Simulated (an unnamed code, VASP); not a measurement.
## NaCl: VASP beside the unnamed code

One calculation is typed for both programs; each brings its own data sets and cutoff. How far apart do they land? The cell is taken from a series of VASP runs on this material, whose earlier steps may have relaxed, scaled or displaced it; both programs get it as it stands.

Program: the unnamed code. Level of theory: plane waves, with VASP 6.6.1 beside it; band structure at HSE06. Results are calculated unless marked as measured.

## (1) Starting point

The structure is cubic, space group Pm-3m (No. 221). The conventional cell has a = 3.502 Å, b = 3.502 Å, c = 3.502 Å, α = 90.00°, β = 90.00°, γ = 90.00°. Nearest to Na lie 8 Cl at 3.03 Å. Cl has 8 Na at 3.03 Å nearest. Farther neighbours and most contacts between anions are not listed.

## (2) the unnamed code: band structure, HSE06

The unnamed code runs on its default PAW (the set named soft_2) files.

Levels along a path test the potential and the projectors away from the mesh points.

File input.yaml:

```yaml
crystal:
  lattice:
    - [3.50219, 0.0, 0.0]
    - [0.0, 3.50219, 0.0]
    - [0.0, 0.0, 3.50219]
  atoms:
    - { symbol: Na, position: [0.0, 0.0, 0.0] }
    - { symbol: Cl, position: [0.5, 0.5, 0.5] }
hamiltonian:
  xc: { exchange: pbe, correlation: pbe, exx: { coeff: 0.25, omega: 0.2 } }
  pseudopotentials: { kind: paw }
kpoints:
  mp_grid: { grid: [4, 4, 4] }
  band_path:
    path:
      - [0.0, 0.0, 0.0]
      - [0.0, 0.28571, 0.0]
      - [0.0, 0.5, 0.0]
      - [0.28571, 0.5, 0.0]
      - [0.5, 0.5, 0.0]
      - [0.42857, 0.42857, 0.0]
      - [0.14286, 0.14286, 0.0]
      - [0.07143, 0.07143, 0.07143]
      - [0.35714, 0.35714, 0.35714]
      - [0.35714, 0.5, 0.35714]
      - [0.07143, 0.5, 0.07143]
      - [0.5, 0.5, 0.14286]
      - [0.5, 0.5, 0.5]
    npoints: 1
scf:
  occupations: { method: gaussian, width: 0.02 }
  n_extra_bands: 7
output:
  forces: true
  stress: true
  eigenvalues: true
  write_density: true
  write_potential: true
  elf: true
  volumetric_format: npy
```

Command:

```
> dft run input.yaml --threads 4 --pin off --max-ram 9216MiB --backend cpu --events-out ev --progress --plain --runs-dir out
```

Numbers of over 12 decimals in the logs are rounded to 6 here.

What it wrote:

```text
Warning: output.stress: scf.convergence.dr2_threshold = 1e-7 eV (the SCF's general default) is looser than the 2e-10 eV advised for a printed stress (1e-10 eV for each atom of the cell: 2). What an SCF threshold leaves in a stress goes as its square root, and in the free energy as the threshold itself, and one threshold admits the most on a small cell: [figures from the program's tests cut] Set scf.convergence.dr2_threshold to 2e-10 eV or tighter. The threshold is an SCF's pass mark: one that does not reach it within its budget of iterations ends unconverged, or closes short of it on a stop that the run arms, and scf.convergence.dr2_threshold's page says what that costs each kind of run
Warning: output.stress: scf.exx.energy_threshold = 1e-6 eV is looser than the 2e-8 eV advised for a stress under a hybrid functional (1e-8 eV for each atom of the cell: 2). Every SCF of the exchange loop can meet its threshold on dr2 while the loop round them stops early: no threshold on dr2 bounds what that leaves in the stress. Set scf.exx.energy_threshold to 2e-8 eV or tighter. The threshold is the loop's pass mark: a loop that does not reach it within its budget of cycles ends unconverged, and scf.exx.energy_threshold's page has the law
scf.n_extra_bands = 7 over 8 filled bands (N_el = 16.0): the run solves 15 bands
Engine: dft, aarch64-unknown-linux-gnu
Pseudopotentials: kind: paw
Pseudopotential: Na, paw, valence charge 9, recommended cutoff 420 eV (normal), Na.paw
Pseudopotential: Cl, paw, valence charge 7, recommended cutoff 420 eV (normal), Cl.paw
Functional definition: unnamed
  parameter a_1 = 0.25
  parameter omega_1 = 0.2/angstrom
  exchange = pbe_x + (-a_1)*pbe_x_sr(omega_1) + a_1*exact_x_sr(omega_1)
  correlation = pbe_c
Crystal: 2 atoms, lattice volume = 42.956 Å³
Basis set: ecut = 420 eV, 847 PW (Γ), exchange–correlation on 48×48×48 points (8 copies of the dense FFT grid, shifted against one another)
Bands: 15, of which v1, the nominal top of the filled ones, is band 8 counted from 1 (7 counted from 0)
Symmetry: 48 space group operations
Space group: Pm-3m (ITA 221), of the structure as read, at distance tolerance 3.5e-5 Å
k-points: 10 of 64
Non-local potential: Na, projectors of the file, l = 0: 3, l = 1: 2, l = 2: 1
Non-local potential: Cl, projectors of the file, l = 0: 2, l = 1: 2, l = 2: 2
PAW form: soft (Blöchl's): semilocal exchange-correlation on the pseudo side does not see the compensation charge
PAW frozen core: Na, regenerated for the run's functional, and the local potential with it (the file was generated under x = pbe(κ = 0.804, μ = 0.219515), c = pbe(β = 0.066725))
PAW frozen core: Cl, regenerated for the run's functional, and the local potential with it (the file was generated under x = pbe(κ = 0.804, μ = 0.219515), c = pbe(β = 0.066725))
PAW one-centre angular grid: Na, 110 points (default); XC on 96 Gauss nodes
PAW one-centre angular grid: Cl, 110 points (default); XC on 64 Gauss nodes
Initial density: superposition of atomic densities (neutral atoms: chi_scale 0, normalization atom), corrected by the library's trained network
Initial wavefunctions: pseudopotential atomic-orbital guess
Functional: x = pbe(κ = 0.804, μ = 0.219515), c = pbe(β = 0.066725), warm-up for x = pbe(κ = 0.804, μ = 0.219515) + 0.25 (exact − pbe) at short range (hse, ω = 0.2 Å⁻¹), c = pbe(β = 0.066725)
SCF iter   1: F=—  HF=-2569.235219 eV  |F-HF|=—  |Δ(HF+E_count)|=         —  Δρ=6.67e-4  dr2=2.20e-4  ethr=1.77e-3  ⟨swp⟩=3.2  Hψ=1046  notcnv=0
preconditioner: auto → none  [insulator: Δε(μ)=3.952 eV  Ē_g=15.587 eV  σ=0.020 eV  W_gap=1.00  n_scr=6 (ndim 8)  ℏωp=16.0 eV  f_vac=0.013  D(μ)=0.00/eV (n_scr^D=0)]
iter 2 solved again at ethr=4.61e-8 eV; its pass at ethr=1.37e-6 eV (dr2=7.37e-6 eV) is discarded
SCF iter   2: F=-2569.235162 eV  HF=-2569.235151 eV  |F-HF|=1.08e-5  |Δ(HF+E_count)|=   6.82e-5  Δρ=1.29e-4  dr2=7.36e-6  ethr=4.61e-8  ⟨swp⟩=2.2  Hψ=564  notcnv=0  defer=2
SCF 1 stopped early in 2 iterations: F = -2569.235162 eV  dr2 = 7.36e-6
  greatest PAW one-centre occupation: 0.999 electrons in one spin orbital (limit 2), on the Na atom at site 0 (counted from 0), in its partial waves of l = 0
Initial density: handed on by an earlier stage of this run
Initial wavefunctions: those handed on with the density
Functional: x = pbe(κ = 0.804, μ = 0.219515) + 0.25 (exact − pbe) at short range (hse, ω = 0.2 Å⁻¹), c = pbe(β = 0.066725)
Exchange kernel: α = 0.2500, screened, ω = 0.2000 Å⁻¹, Wigner–Seitz truncation, v(0) = 1090.7695 eV·Å³, q-mesh 4×4×4, nearest image of the exchange supercell L = 14.01 Å, pair-density grid 18×18×18, without the augmentation charges, whose exchange is taken in its separable form by FFT convolution over the k-point mesh (sized by the pseudopotential files, 24×24×24 at the most), smooth part of the exact exchange by density-matrix convolution
Frozen-core exchange: fock
SCF iter   1: F=—  HF=-2570.172095 eV  |F-HF|=—  |Δ(HF+E_count)|=         —  Δρ=5.03e-3  dr2=6.42e-3  ethr=4.60e-7  ⟨swp⟩=6.5  Hψ=701  notcnv=0
preconditioner: auto → none  [insulator: Δε(μ)=5.288 eV  Ē_g=17.553 eV  σ=0.020 eV  W_gap=1.00  n_scr=6 (ndim 8)  ℏωp=16.0 eV  f_vac=0.013  D(μ)=0.00/eV (n_scr^D=0)]
SCF iter   2: F=—  HF=-2570.169021 eV  |F-HF|=—  |Δ(HF+E_count)|=   3.07e-3  Δρ=1.47e-3  dr2=8.02e-4  ethr=4.60e-7  ⟨swp⟩=4.0  Hψ=399  notcnv=0
SCF iter   3: F=—  HF=-2570.170906 eV  |F-HF|=—  |Δ(HF+E_count)|=   1.88e-3  Δρ=6.98e-4  dr2=1.56e-4  ethr=4.60e-7  ⟨swp⟩=3.0  Hψ=344  notcnv=0
SCF iter   4: F=—  HF=-2570.170869 eV  |F-HF|=—  |Δ(HF+E_count)|=   3.76e-5  Δρ=1.34e-4  dr2=6.84e-6  ethr=4.60e-7  ⟨swp⟩=3.0  Hψ=299  notcnv=0
SCF iter   5: F=-2570.170870 eV  HF=-2570.170870 eV  |F-HF|=2.19e-7  |Δ(HF+E_count)|=   9.57e-7  Δρ=1.19e-5  dr2=1.04e-6  ethr=3.66e-8  ⟨swp⟩=2.5  Hψ=243  notcnv=0
SCF 2 stopped early in 5 iterations: F = -2570.170870 eV  dr2 = 1.04e-6
hybrid outer 1: dexx = +2.024e-3 eV, tail = 7.65e-6 eV
Exchange kernel: α = 0.2500, screened, ω = 0.2000 Å⁻¹, Wigner–Seitz truncation, v(0) = 1090.7695 eV·Å³, q-mesh 4×4×4, nearest image of the exchange supercell L = 14.01 Å, pair-density grid 18×18×18, without the augmentation charges, whose exchange is taken in its separable form by FFT convolution over the k-point mesh (sized by the pseudopotential files, 24×24×24 at the most), smooth part of the exact exchange by density-matrix convolution
Frozen-core exchange: fock
SCF iter   1: F=—  HF=-2570.170811 eV  |F-HF|=—  |Δ(HF+E_count)|=         —  Δρ=4.34e-5  dr2=4.61e-7  ethr=2.39e-7  ⟨swp⟩=4.4  Hψ=391  notcnv=0
preconditioner: auto → none  [insulator: Δε(μ)=5.318 eV  Ē_g=17.552 eV  σ=0.020 eV  W_gap=1.00  n_scr=6 (ndim 8)  ℏωp=16.0 eV  f_vac=0.019  D(μ)=0.00/eV (n_scr^D=0)]
SCF iter   2: F=—  HF=-2570.170811 eV  |F-HF|=—  |Δ(HF+E_count)|=   1.89e-7  Δρ=4.82e-6  dr2=1.17e-8  ethr=2.58e-9  ⟨swp⟩=3.0  Hψ=284  notcnv=0
SCF iter   3: F=-2570.170811 eV  HF=-2570.170811 eV  |F-HF|=2.78e-10  |Δ(HF+E_count)|=   8.86e-8  Δρ=3.18e-6  dr2=2.61e-9  ethr=2.63e-11  ⟨swp⟩=4.2  Hψ=412  notcnv=0  defer=1
SCF 3 converged in 3 iterations: F = -2570.170811 eV  dr2 = 2.61e-9
  Residual-converged pass: ⟨swp⟩=2.0  Hψ=206  notcnv=0  max |occ|·‖R‖ = 2.2e-6 eV (tolerance 2.4e-6 eV)  dr2=2.61e-9  dr2_onsite=7.22e-10  max |Δocc| = 0.0e0
hybrid outer 2: dexx = +8.282e-8 eV, tail = 8.01e-9 eV, Δε = 3.19e-3 eV (about 1.49e-4 eV left of the loop's levels)
NSCF: frozen V_eff on 13 k-points
hybrid SCF converged: 2 outer / 8 inner (+2 warm-up), last move |dexx| = 8.28e-8 eV, tail = 8.01e-9 eV
Stability not checked: this state was not tested for a lower state beside it, because the functional holds exact exchange (a hybrid, or Hartree-Fock), whose exchange loop this test does not read (fock_operator; see scf.lower_state_search)
Free energy (F): -2570.170811 eV
Frozen-core exchange: fock
Harris-Foulkes:  -2570.170811 eV  (|F-HF|=2.78e-10)
Internal energy: -2570.170811 eV  (E = F + TS)
E sigma→0 (E₀):  -2570.170811 eV
Fermi energy:    4.071568 eV
--- Per-component energies (eV) ---
  E_band       = -267.530959
  E_kinetic    = 283.178725
  E_local      = -1476.262458  (includes V_loc(G=0)·N_el)
  E_nonlocal   = 143.480075
  E_hartree    = 516.024873
  E_xc         = -118.021392
  E_vxc        = -138.113659  (∫ρ·V_xc dr)
  E_exx        = -58.609371  (= α·E_x^exact, valence–valence)
  E_paw        = -893.808231  (= ΣΔE_a)
  E_vpaw       = 5.353584  (= ΣTr[D̂ρ^β])
  E_aug_tail   = 0.000061  (compensation charges beyond the density's cutoff)
  E_ewald      = -966.007972
  E_core_change = -0.145122  (= ΣΔE_core)
  E_smearing   = -0.000000  (= −TS)
  E_closure    = 0.000000  (closes the sum)
  Σ components = -2570.170811   (vs F -2570.170811, Δ=0.00e0)
--- Forces (eV/Å), atoms counted from 1 ---
  atom   1  Na    -0.00000000     0.00000000    -0.00000000
  atom   2  Cl     0.00000000    -0.00000000     0.00000000
  max |Σ_I F_I| component: 9.20e-31 eV/Å
--- Stress (GPa, compression-positive) ---
       -0.363919       0.000000       0.000000
        0.000000      -0.363919       0.000000
        0.000000       0.000000      -0.363919
  P = ⅓ Tr σ = -0.3639 GPa (-3.639 kbar)
--- Band table (eV; the first three rows and the last of 10) ---
  k-point 0: bands = [... 4 lower, -13.2126, 0.8807, 0.8807, 0.8807, 6.7306, 11.3192, 11.3192, 18.8324, ... 3 higher]
  k-point 1: bands = [... 4 lower, -13.0284, -0.6075, 1.0047, 1.0047, 8.1135, 12.0125, 12.2336, 15.9746, ... 3 higher]
  k-point 2: bands = [... 4 lower, -12.8294, -1.7237, 1.1351, 1.1351, 9.7090, 11.5423, 13.3238, 14.7409, ... 3 higher]
  k-point 9: bands = [... 4 lower, -12.2430, -0.5838, -0.5838, -0.5838, 9.8551, 9.8551, 9.8551, 14.7527, ... 3 higher]
```

Run time: 11 s. Hardware: 4 threads of Arm Neoverse V1, shared host; peak memory 0.54 GiB; 39 s of CPU time.

(Part 1 of 2 ends here.)

[Lines on the potential files, build, host, timing and source positions are cut from VASP's logs without a mark.]

[Logs are printed without paths, hosts, clocks, repeated set-up lines and the standing remarks that a program may print on its own settings, such as how far it seeks lower states.]

[Hosts, paths, dates, database ids (printed as entryN), source tags and the programs' standing remarks are cut or masked in the printed files.]
